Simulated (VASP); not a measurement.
# Ag5P3H3O12 (a cell with a defect) in VASP: notebook, part 2 of 3

VASP 6.6.1.

### Step 3. Single point, PBE+D3(BJ)

The input, INCAR:

```
PREC     = Accurate       # precision mode
ENCUT    = 520            # plane-wave cutoff, eV
EDIFF    = 1E-6           # SCF threshold, eV
ISMEAR   = -1             # smearing method
SIGMA    = 0.05           # smearing width, eV
LREAL    = Auto         
LASPH    = True           # aspherical terms in the spheres
NELM     = 100            # most SCF steps
ALGO     = Normal         # electronic algorithm
ISIF     = 2              # what is computed and relaxed
LWAVE    = False          # write WAVECAR
LCHARG   = False          # write CHGCAR
GGA      = PE             # functional
IVDW     = 12             # dispersion correction
NBANDS   = 90             # bands
```

The input, KPOINTS:

```
Automatic mesh
0
Gamma
  2 2 1
```

The input, POSCAR:

```
Ag5P3H3O12
1.0
    6.1900000000      0.0000000000      0.0000000000
   -3.0950000000      5.3606970000      0.0000000000
    0.0000000000      0.0000000000      9.0150000000
Ag H P O
5 3 3 12
Direct
    0.9323132885      0.0856605027      0.3341985580
    0.9268178083      0.8339587184      0.6715252357
    0.1798772315      0.0930662561      0.0034830837
    0.2072627640      0.4058987106      0.6657570715
    0.5658958354      0.7788352895      0.0017748197
    0.6285295104      0.3365420579      0.1975374376
    0.7245054617      0.3578639121      0.5389572934
    0.6285691819      0.3816294784      0.8329783694
    0.5084267255      0.5172088630      0.3391347754
    0.4969531483      0.0174604161      0.6740210760
    0.9907646440      0.5082174949      0.0071880200
    0.2459922021      0.3944076675      0.4157404326
    0.5842037606      0.8557096213      0.7641708264
    0.1636416165      0.7537452686      0.0952745424
    0.6075670405      0.7563941778      0.2541541875
    0.1286847707      0.4068687337      0.9037160288
    0.2488716139      0.8631713376      0.5914586800
    0.4628382013      0.2969203445      0.2271436495
    0.7258668157      0.1949000289      0.5809650582
    0.8100149397      0.5492382800      0.8929672768
    0.7006686759      0.5444068187      0.4689184692
    0.8385583108      0.2985059592      0.1178147532
    0.4647563250      0.2029213738      0.7769162507
```

Potentials or basis: VASP PAW PBE potentials, release 64 (Ag, H, P, O).

On the command line:

```console
$ cat potpaw_PBE.64/Ag/POTCAR potpaw_PBE.64/H/POTCAR potpaw_PBE.64/P/POTCAR potpaw_PBE.64/O/POTCAR > POTCAR
$ mpirun -np 1 vasp_std > vasp.out
```

OUTCAR:

```text
PREC = Accurate
   ENCUT = 520
   EDIFF = 1E-6
   ISMEAR = -1
   LREAL = Auto
   LASPH = True
   NELM = 100
   ISIF = 2
   GGA = PE
   IVDW = 12
 IVDW          = 12

 ion  position               nearest neighbor table
   1  0.932  0.086  0.334-  12 2.06  15 2.15  22 2.58   9 3.17   9 3.21   3 3.34   2 3.41   4 3.52

   2  0.927  0.834  0.672-  17 2.04  13 2.34  21 2.45  20 2.52   4 3.07  10 3.12   3 3.39   1 3.41

   3  0.180  0.093  0.003-  14 2.21  16 2.30  18 2.55  23 2.56  11 3.20   5 3.29   1 3.34   2 3.39
                             4 3.57
   4  0.207  0.406  0.666-  16 2.20  12 2.27  23 2.67  19 2.70  13 2.74   2 3.07  10 3.28   1 3.52
                             3 3.57
   5  0.566  0.779  0.002-  13 2.18  15 2.30  14 2.56  16 2.68  20 2.72  11 3.09   3 3.29
   6  0.629  0.337  0.198-  18 0.97
   7  0.725  0.358  0.539-  19 1.08  21 1.39
   8  0.629  0.382  0.833-  23 1.18  20 1.21
   9  0.508  0.517  0.339-  15 1.50  12 1.57  18 1.60  21 1.62   1 3.17   1 3.21
  10  0.497  0.017  0.674-  17 1.54  19 1.54  23 1.56  13 1.58   2 3.12   4 3.28
  11  0.991  0.508  0.007-  22 1.53  14 1.57  16 1.59  20 1.63   5 3.09   3 3.20
  12  0.246  0.394  0.416-   9 1.57   1 2.06   4 2.27
  13  0.584  0.856  0.764-  10 1.58   5 2.18   2 2.34   4 2.74
  14  0.164  0.754  0.095-  11 1.57   3 2.21   5 2.56
  15  0.608  0.756  0.254-   9 1.50   1 2.15   5 2.30
  16  0.129  0.407  0.904-  11 1.59   4 2.20   3 2.30   5 2.68
  17  0.249  0.863  0.591-  10 1.54   2 2.04
  18  0.463  0.297  0.227-   6 0.97   9 1.60   3 2.55
  19  0.726  0.195  0.581-   7 1.08  10 1.54   4 2.70
  20  0.810  0.549  0.893-   8 1.21  11 1.63   2 2.52   5 2.72
  21  0.701  0.544  0.469-   7 1.39   9 1.62   2 2.45
  22  0.839  0.299  0.118-  11 1.53   1 2.58
  23  0.465  0.203  0.777-   8 1.18  10 1.56   3 2.56   4 2.67

  LATTYP: Found a hexagonal cell.
 ALAT       =     6.1900000000
 C/A-ratio  =     1.4563812601

  Lattice vectors:

 A1 = (   6.1900000000,   0.0000000000,   0.0000000000)
 A2 = (  -3.0950000000,   5.3606970000,   0.0000000000)
 A3 = (   0.0000000000,   0.0000000000,   9.0150000000)

Analysis of symmetry for initial positions (statically):
=====================================================================
 Subroutine PRICEL returns:
 Original cell was already a primitive cell.

 Routine SETGRP: Setting up the symmetry group for a
 hexagonal supercell.

 Subroutine GETGRP returns: Found  1 space group operations
 (whereof  1 operations were pure point group operations)
 out of a pool of 24 trial point group operations.

The static configuration has the point symmetry C_1 .

Analysis of symmetry for dynamics (positions and initial velocities):
=====================================================================
 Subroutine PRICEL returns:
 Original cell was already a primitive cell.

 Routine SETGRP: Setting up the symmetry group for a
 hexagonal supercell.

 Subroutine GETGRP returns: Found  1 space group operations
 (whereof  1 operations were pure point group operations)
 out of a pool of 24 trial point group operations.

The dynamic configuration has the point symmetry C_1 .

 Subroutine INISYM returns: Found  1 space group operations
 (whereof  1 operations are pure point group operations),
 and found     1 'primitive' translations

----------------------------------------------------------------------------------------

[... 93 lines left out ...]
  0.000000  0.500000  0.000000      1.000000
  0.500000  0.500000  0.000000      1.000000
   k-points           NKPTS =      4   k-points in BZ     NKDIM =      4   number of bands    NBANDS=     90
   number of dos      NEDOS =    301   number of ions     NIONS =     23
   total plane-waves  NPLWV = 161280
   dimension x,y,z NGX =    48 NGY =   48 NGZ =   70
   dimension x,y,z NGXF=    96 NGYF=   96 NGZF=  140
   ions per type =               5   3   3  12
   NGX,Y,Z   is equivalent  to a cutoff of  12.89, 12.89, 12.91 a.u.
   NGXF,Y,Z  is equivalent  to a cutoff of  25.78, 25.78, 25.82 a.u.
 SYSTEM =  unknown system
   PREC   = accura    normal or accurate (medium, high low for compatibility)
   ISTART =      0    job   : 0-new  1-cont  2-samecut
   ICHARG =      2    charge: 1-file 2-atom 10-const
   ISPIN  =      1    spin polarized calculation?
   LNONCOLLINEAR =      F non collinear calculations
   LSORBIT =      F    spin-orbit coupling
   LASPH  =      T    aspherical Exc in radial PAW
   ENCUT  =  520.0 eV  38.22 Ry    6.18 a.u.  11.51 11.51 16.76*2*pi/ulx,y,z
   NELM   =    100;   NELMIN=  2; NELMDL= -5     # of ELM steps
   EDIFF  = 0.1E-05   stopping-criterion for ELM
   LREAL  =      T    real-space projection
   EDIFFG = 0.1E-04   stopping-criterion for IOM
   NSW    =      0    number of steps for IOM
   IBRION =     -1    ionic relax: 0-MD 1-quasi-New 2-CG
   NFREE  =      0    steps in history (QN), initial steepest desc. (CG)
   ISIF   =      2    stress and relaxation
   ISYM   =      2    0-nonsym 1-usesym 2-fastsym
   POTIM  = 0.5000    time-step for ionic-motion
   TEBEG  =    0.0;   TEEND  =   0.0 temperature during run
   PSTRESS=    0.0 pullay stress
   NELECT =     145.0000    total number of electrons
   NUPDOWN=      -1.0000    fix difference up-down
   EMIN   =  10.00;   EMAX   =-10.00  energy-range for DOS
   EFERMI =   0.00;   METHOD = LEGACY
   ISMEAR =    -1;   SIGMA  =   0.05  broadening in eV -4-tet -1-fermi 0-gaus
   EFERMI_NEDOS =   21; number of points for ismear=-14 and -15
   IALGO  =     38    algorithm
   IMIX   =      4    mixing-type and parameters
     AMIX     =   0.40;   BMIX     =  1.00
     AMIX_MAG =   1.60;   BMIX_MAG =  1.00
  volume/ion in A,a.u.               =      13.01        87.77
  Fermi-wavevector in a.u.,A,eV,Ry     =   1.285992  2.430173 22.500983  1.653776
  Thomas-Fermi vector in A             =   2.418093
   LORBIT       =      0    0 simple, 1 ext, 2 COOP (PROOUT), +10 PAW based schemes
   GGA     = PE    functional components
   LHFCALC =     F    Hartree Fock is set to
   AEXX    =    0.0000 exact exchange contribution
   IVDW    =    12    specifies the selected vdW correction
   LEPSILON=     F    determine dielectric tensor
   LRPA    =     F    only Hartree local field effects (RPA)
 non-spin polarized calculation
  energy-cutoff  :      520.00
  volume of cell :      299.14
 maximum number of plane-waves:      8061
 NGX is ok and might be reduce to    48
   NGX = 23   NGY = 23   NGZ = 33

 number of electron     145.0000001 magnetization

 Free energy of the ion-electron system (eV)
  ---------------------------------------------------
  ext. energy  EPLUGINS =         0.00000000
  ---------------------------------------------------
  free energy    TOTEN  =      -127.07785569 eV

  energy without entropy =     -126.99631780  energy(sigma->0) =     -127.03708674

 E-fermi :   2.4827     XC(G=0):  -9.6861

 val. band max:        2.4423989632   @ k =   0.0000   0.0000   0.0000
 cond. band min:       2.4831637651   @ k =   0.0000   0.5000   0.0000
 fundamental gap:      0.0407648019
 Fermi energy:         2.4826704335

 k-point     1 :       0.0000    0.0000    0.0000
  band No.  band energies     occupation
      1     -19.3173      2.00000
      2     -19.1662      2.00000
      3     -18.1740      2.00000
      4     -17.3800      2.00000
      5     -17.1720      2.00000
      6     -16.6725      2.00000
[... 337 lines left out ...]
     83       9.6054      0.00000
     84      10.0485      0.00000
 [bands above 84 left out]

------------------------ aborting loop because EDIFF is reached ----------------------------------------

 Edisp (eV)   -4.04786

 E8    (eV) :    -1.4525

  FORCE on cell =-STRESS in cart. coord.  units (eV):
  Direction    XX          YY          ZZ          XY          YZ          ZX
  --------------------------------------------------------------------------------------
  -------------------------------------------------------------------------------------
  Total      -0.16431    -0.48261    -4.51876     2.96066    -1.57295    -7.14641
  in kB      -0.88003    -2.58480   -24.20203    15.85701    -8.42458   -38.27551
  external pressure =       -9.22 kB  Pullay stress =        0.00 kB

 VOLUME and BASIS-vectors are now :
 -----------------------------------------------------------------------------
  energy-cutoff  :      520.00
  volume of cell :      299.14
      direct lattice vectors                 reciprocal lattice vectors
     6.190000000  0.000000000  0.000000000     0.161550889  0.093271453  0.000000000
    -3.095000000  5.360697000  0.000000000     0.000000000  0.186542907  0.000000000
     0.000000000  0.000000000  9.015000000     0.000000000  0.000000000  0.110926234

 POSITION                                       TOTAL-FORCE (eV/Angst)
 -----------------------------------------------------------------------------------
      5.50590      0.45920      3.01280        -0.375594     -0.302965     -0.354705
      3.15590      4.47060      6.05380        -1.498662      0.150902      0.465929
      0.82540      0.49890      0.03140        -0.294267      0.007953     -0.042691
      0.02670      2.17590      6.00180        -0.053241      0.041912     -0.337499
      1.09240      4.17510      0.01600         0.155571      0.314039      0.481754
      2.84900      1.80410      1.78080         2.330591     -0.491172     -1.271101
[... 15 lines left out ...]
      4.26680      1.60020      1.06210        -0.271066     -0.241930      0.152684
      2.24880      1.08780      7.00390        -1.032974     -0.090371      0.675577
 -----------------------------------------------------------------------------------
    total drift:                               -0.004396      0.011023      0.005928

  FREE ENERGIE OF THE ION-ELECTRON SYSTEM (eV)
  ---------------------------------------------------
  free  energy   TOTEN  =      -131.1257129495 eV

  energy  without entropy=     -131.0441750599  energy(sigma->0) =     -131.08494400
```

Wall time 2.2 min (1 thread of Intel Xeon 6975P-C (Granite Rapids), shared host); peak memory 0.42 GiB.

What came out:

```yaml
Free_energy: -131.1257 eV
Pressure: -0.9 GPa
Largest_force: 4.460 eV/Å
Dispersion_energy_per_atom: -0.176 eV
```

Forces on the atoms (eV/Å):
```
Ag  -0.376 -0.303 -0.355
Ag  -1.499  0.151  0.466
Ag  -0.294  0.008 -0.043
Ag  -0.053  0.042 -0.337
Ag   0.156  0.314  0.482
H    2.331 -0.491 -1.271
H   -0.299 -0.308 -0.626
H    0.869 -0.444  0.168
P    1.084 -2.438  3.573
P   -0.376 -0.606  1.646
P   -0.428 -0.290 -0.737
O    0.246  1.257  0.081
O   -0.239  0.239 -1.051
O   -0.264 -0.521 -1.352
O   -0.337  1.193 -0.685
O    0.239  0.313  0.686
O    1.746  0.126 -0.294
O   -1.593  0.428  0.897
O    1.135  0.716 -1.492
O    0.542  0.734  1.134
O   -1.285  0.213 -1.719
O   -0.271 -0.242  0.153
O   -1.033 -0.090  0.676
```

Stress tensor (GPa, compression positive):
```
-0.09  1.59 -3.83
 1.59 -0.26 -0.84
-3.83 -0.84 -2.42
```

Caveat: the k points lie up to 0.70 Å⁻¹ apart; an odd number of electrons without spin polarisation forces a metal; a magnetic or distorted state may lie lower.

### Step 4. Single point, PBE+D3(BJ)

The input, INCAR:

```
SYSTEM = Ag5P3H3O12
PREC = Accurate
ENCUT = 520
EDIFF = 1E-6
ISMEAR = -1
SIGMA = 0.05
LREAL = Auto
LASPH = .True.
NELM = 100
ALGO = Normal
ISIF = 2
LWAVE = .False.
LCHARG = .True.
GGA = PE
IVDW = 12
LELF = .True.
LVHAR = .True.
NBANDS = 90
```

The input, KPOINTS:

```
regular mesh
0
Gamma
  2 2 1
  0 0 0
```

The input, POSCAR:

```
Ag5P3H3O12
1.0
    6.1900000000      0.0000000000      0.0000000000
   -3.0950000000      5.3606970000      0.0000000000
    0.0000000000      0.0000000000      9.0150000000
Ag H P O
5 3 3 12
Direct
    0.9361092442      0.0860149343      0.3308929562
    0.9321678695      0.8362905048      0.6673876872
    0.1799318901      0.0879736348      0.0078313921
    0.2058335574      0.3972244654      0.6656905158
    0.5506931309      0.7750857771      0.0035163616
    0.5986553074      0.2634172385      0.1728563505
    0.7472518138      0.3511110589      0.5573377704
    0.6995242529      0.4288061795      0.8322462562
    0.5299878645      0.5331582815      0.3493843594
    0.5051926285      0.0319361456      0.6902606767
    1.0111014759      0.5234953589      0.0052246256
    0.2692405699      0.3892404290      0.4325901276
    0.5841038757      0.8510833573      0.7672323905
    0.1683451413      0.7686127382      0.0968496950
    0.6018419938      0.7632962654      0.2398779811
    0.1123975921      0.3874123085      0.8986688852
    0.2772457623      0.8688049334      0.5911148087
    0.4825447221      0.3148471178      0.2352856351
    0.7596448218      0.1904043448      0.5790127565
    0.8448233518      0.5940085776      0.8973044925
    0.7019465209      0.5604681630      0.4856239601
    0.8560284570      0.3110229882      0.1101830283
    0.4592940755      0.2030146453      0.7868219634
```

Potentials or basis: VASP PAW PBE potentials, release 64 (Ag, H, P, O).

On the command line:

```console
$ cat potpaw_PBE.64/Ag/POTCAR potpaw_PBE.64/H/POTCAR potpaw_PBE.64/P/POTCAR potpaw_PBE.64/O/POTCAR > POTCAR
$ mpirun -np 1 vasp_std > vasp.out
```

OUTCAR:

```text
SYSTEM = Ag5P3H3O12
   PREC = Accurate
   ENCUT = 520
   EDIFF = 1E-6
   ISMEAR = -1
   LREAL = Auto
   LASPH = .True.
   NELM = 100
   ISIF = 2
   GGA = PE
   IVDW = 12
 IVDW          = 12

 ion  position               nearest neighbor table
   1  0.936  0.086  0.331-  12 2.18  15 2.19  22 2.61  19 2.71   9 3.08   3 3.28   2 3.40   4 3.52

   2  0.932  0.836  0.667-  17 2.16  21 2.28  13 2.38  20 2.45   4 3.01  10 3.13   1 3.40   3 3.44

   3  0.180  0.088  0.008-  14 2.10  16 2.31  23 2.50  18 2.66  11 3.11   1 3.28   5 3.37   2 3.44
                             4 3.59
   4  0.206  0.397  0.666-  12 2.14  16 2.17  19 2.52  23 2.64  13 2.76   2 3.01   1 3.52   3 3.59

   5  0.551  0.775  0.004-  15 2.16  13 2.17  14 2.49  16 2.74  20 2.74  11 2.89   3 3.37
   6  0.599  0.263  0.173-  18 1.08
   7  0.747  0.351  0.557-  19 1.05
   8  0.700  0.429  0.832-  20 1.13
   9  0.530  0.533  0.349-  21 1.58  12 1.59  15 1.60  18 1.60   1 3.08
  10  0.505  0.032  0.690-  23 1.50  17 1.54  13 1.59  19 1.70   2 3.13
  11  0.011  0.523  0.005-  22 1.51  14 1.57  16 1.60  20 1.63   5 2.89   3 3.11
  12  0.269  0.389  0.433-   9 1.59   4 2.14   1 2.18
[... 226 lines left out ...]
      1     -18.9084      2.00000
      2     -18.6110      2.00000
      3     -18.3897      2.00000
      4     -17.1303      2.00000
      5     -16.7814      2.00000
      6     -16.3815      2.00000
[... 337 lines left out ...]
     83       9.3423      0.00000
     84       9.6387      0.00000
 [bands above 84 left out]

------------------------ aborting loop because EDIFF is reached ----------------------------------------

 Edisp (eV)   -4.05405

 E8    (eV) :    -1.4535

  FORCE on cell =-STRESS in cart. coord.  units (eV):
  Direction    XX          YY          ZZ          XY          YZ          ZX
  --------------------------------------------------------------------------------------
  -------------------------------------------------------------------------------------
  Total      -3.58994    -5.65020    -6.90360     2.44859    -0.22281    -0.39809
  in kB     -19.22736   -30.26194   -36.97502    13.11442    -1.19337    -2.13211
  external pressure =      -28.82 kB  Pullay stress =        0.00 kB

 VOLUME and BASIS-vectors are now :
 -----------------------------------------------------------------------------
  energy-cutoff  :      520.00
  volume of cell :      299.14
      direct lattice vectors                 reciprocal lattice vectors
     6.190000000  0.000000000  0.000000000     0.161550889  0.093271453  0.000000000
    -3.095000000  5.360697000  0.000000000     0.000000000  0.186542907  0.000000000
     0.000000000  0.000000000  9.015000000     0.000000000  0.000000000  0.110926234

 POSITION                                       TOTAL-FORCE (eV/Angst)
 -----------------------------------------------------------------------------------
      5.52830      0.46110      2.98300         0.027317      0.355104     -0.164053
      3.18180      4.48310      6.01650        -0.508188      0.534648     -0.004827
      0.84150      0.47160      0.07060        -0.852228      0.830751     -0.153081
      0.04470      2.12940      6.00120         0.021195      0.433907     -0.007454
      1.00990      4.15500      0.03170         0.454181      0.368748      0.003792
      2.89040      1.41210      1.55830        -0.374027      1.645544      1.258107
[... 15 lines left out ...]
      4.33620      1.66730      0.99330        -1.190339     -1.162305      1.108064
      2.21470      1.08830      7.09320         0.363639      1.699399      0.894982
 -----------------------------------------------------------------------------------
    total drift:                               -0.001367     -0.005667      0.008752

  FREE ENERGIE OF THE ION-ELECTRON SYSTEM (eV)
  ---------------------------------------------------
  free  energy   TOTEN  =      -130.0492134465 eV

  energy  without entropy=     -129.9769635939  energy(sigma->0) =     -130.01308852
```

stdout:

```text
POSCAR found type information on POSCAR AgH P O
 POSCAR found :  4 types and      23 ions
 scaLAPACK will be used
 LDA part: xc-table for (Slater+PW92), standard interpolation
 POSCAR, INCAR and KPOINTS ok, starting setup
 FFT: planning ... GRIDC
 FFT: planning ... GRID_SOFT
 FFT: planning ... GRID
 WAVECAR not read
 entering main loop
```

It took 1.8 min on 1 thread of Intel Xeon 6975P-C (Granite Rapids), shared host; peak memory 0.42 GiB.

Results:

* Free energy: -130.0492 eV
* Pressure: -2.9 GPa
* Largest force: 4.312 eV/Å
* Dispersion energy per atom: -0.176 eV

Forces on the atoms (eV/Å):
```
Ag   0.027  0.355 -0.164
Ag  -0.508  0.535 -0.005
Ag  -0.852  0.831 -0.153
Ag   0.021  0.434 -0.007
Ag   0.454  0.369  0.004
H   -0.374  1.646  1.258
H    0.698 -0.685 -0.893
H    0.235  0.967  1.458
P    0.465 -1.727  0.234
P    2.327 -2.760 -2.358
P   -0.289 -0.573 -0.300
O   -0.576  0.803 -1.167
O   -0.314  0.801 -0.053
O    0.608 -1.245 -1.072
O    0.500 -0.988  2.593
O    0.323  1.198  0.546
O    0.360  0.521  0.219
O    0.842 -0.799 -0.669
O   -2.423  0.721  1.218
O   -0.425 -1.673 -0.844
O   -0.274  0.734 -1.849
O   -1.190 -1.162  1.108
O    0.364  1.699  0.895
```

Levels at points of the mesh, in eV from the Fermi level:
| k point | band 69 | band 70 | band 71 | band 72 | band 73 | band 74 | band 75 | band 76 | band 77 | band 78 |
| --- | --- | --- | --- | --- | --- | --- | --- | --- | --- | --- |
| (0.00, 0.00, 0.00) | -0.69 | -0.66 | -0.26 | -0.15 | -0.02 | 1.60 | 4.00 | 4.26 | 5.41 | 5.83 |
| (0.50, 0.00, 0.00) | -0.75 | -0.47 | -0.34 | -0.29 | -0.03 | 3.11 | 3.60 | 4.10 | 4.76 | 5.45 |
| (0.00, 0.50, 0.00) | -0.79 | -0.49 | -0.40 | -0.26 | -0.01 | 3.14 | 3.60 | 4.03 | 4.81 | 5.48 |
| (0.50, 0.50, 0.00) | -0.67 | -0.50 | -0.40 | -0.26 | 0.06 | 3.12 | 3.91 | 4.19 | 4.60 | 4.99 |

Caveat: the k points lie up to 0.70 Å⁻¹ apart; an odd number of electrons without spin polarisation forces a metal; a magnetic or distorted state may lie lower.

(Part 2 of 3 ends here.)
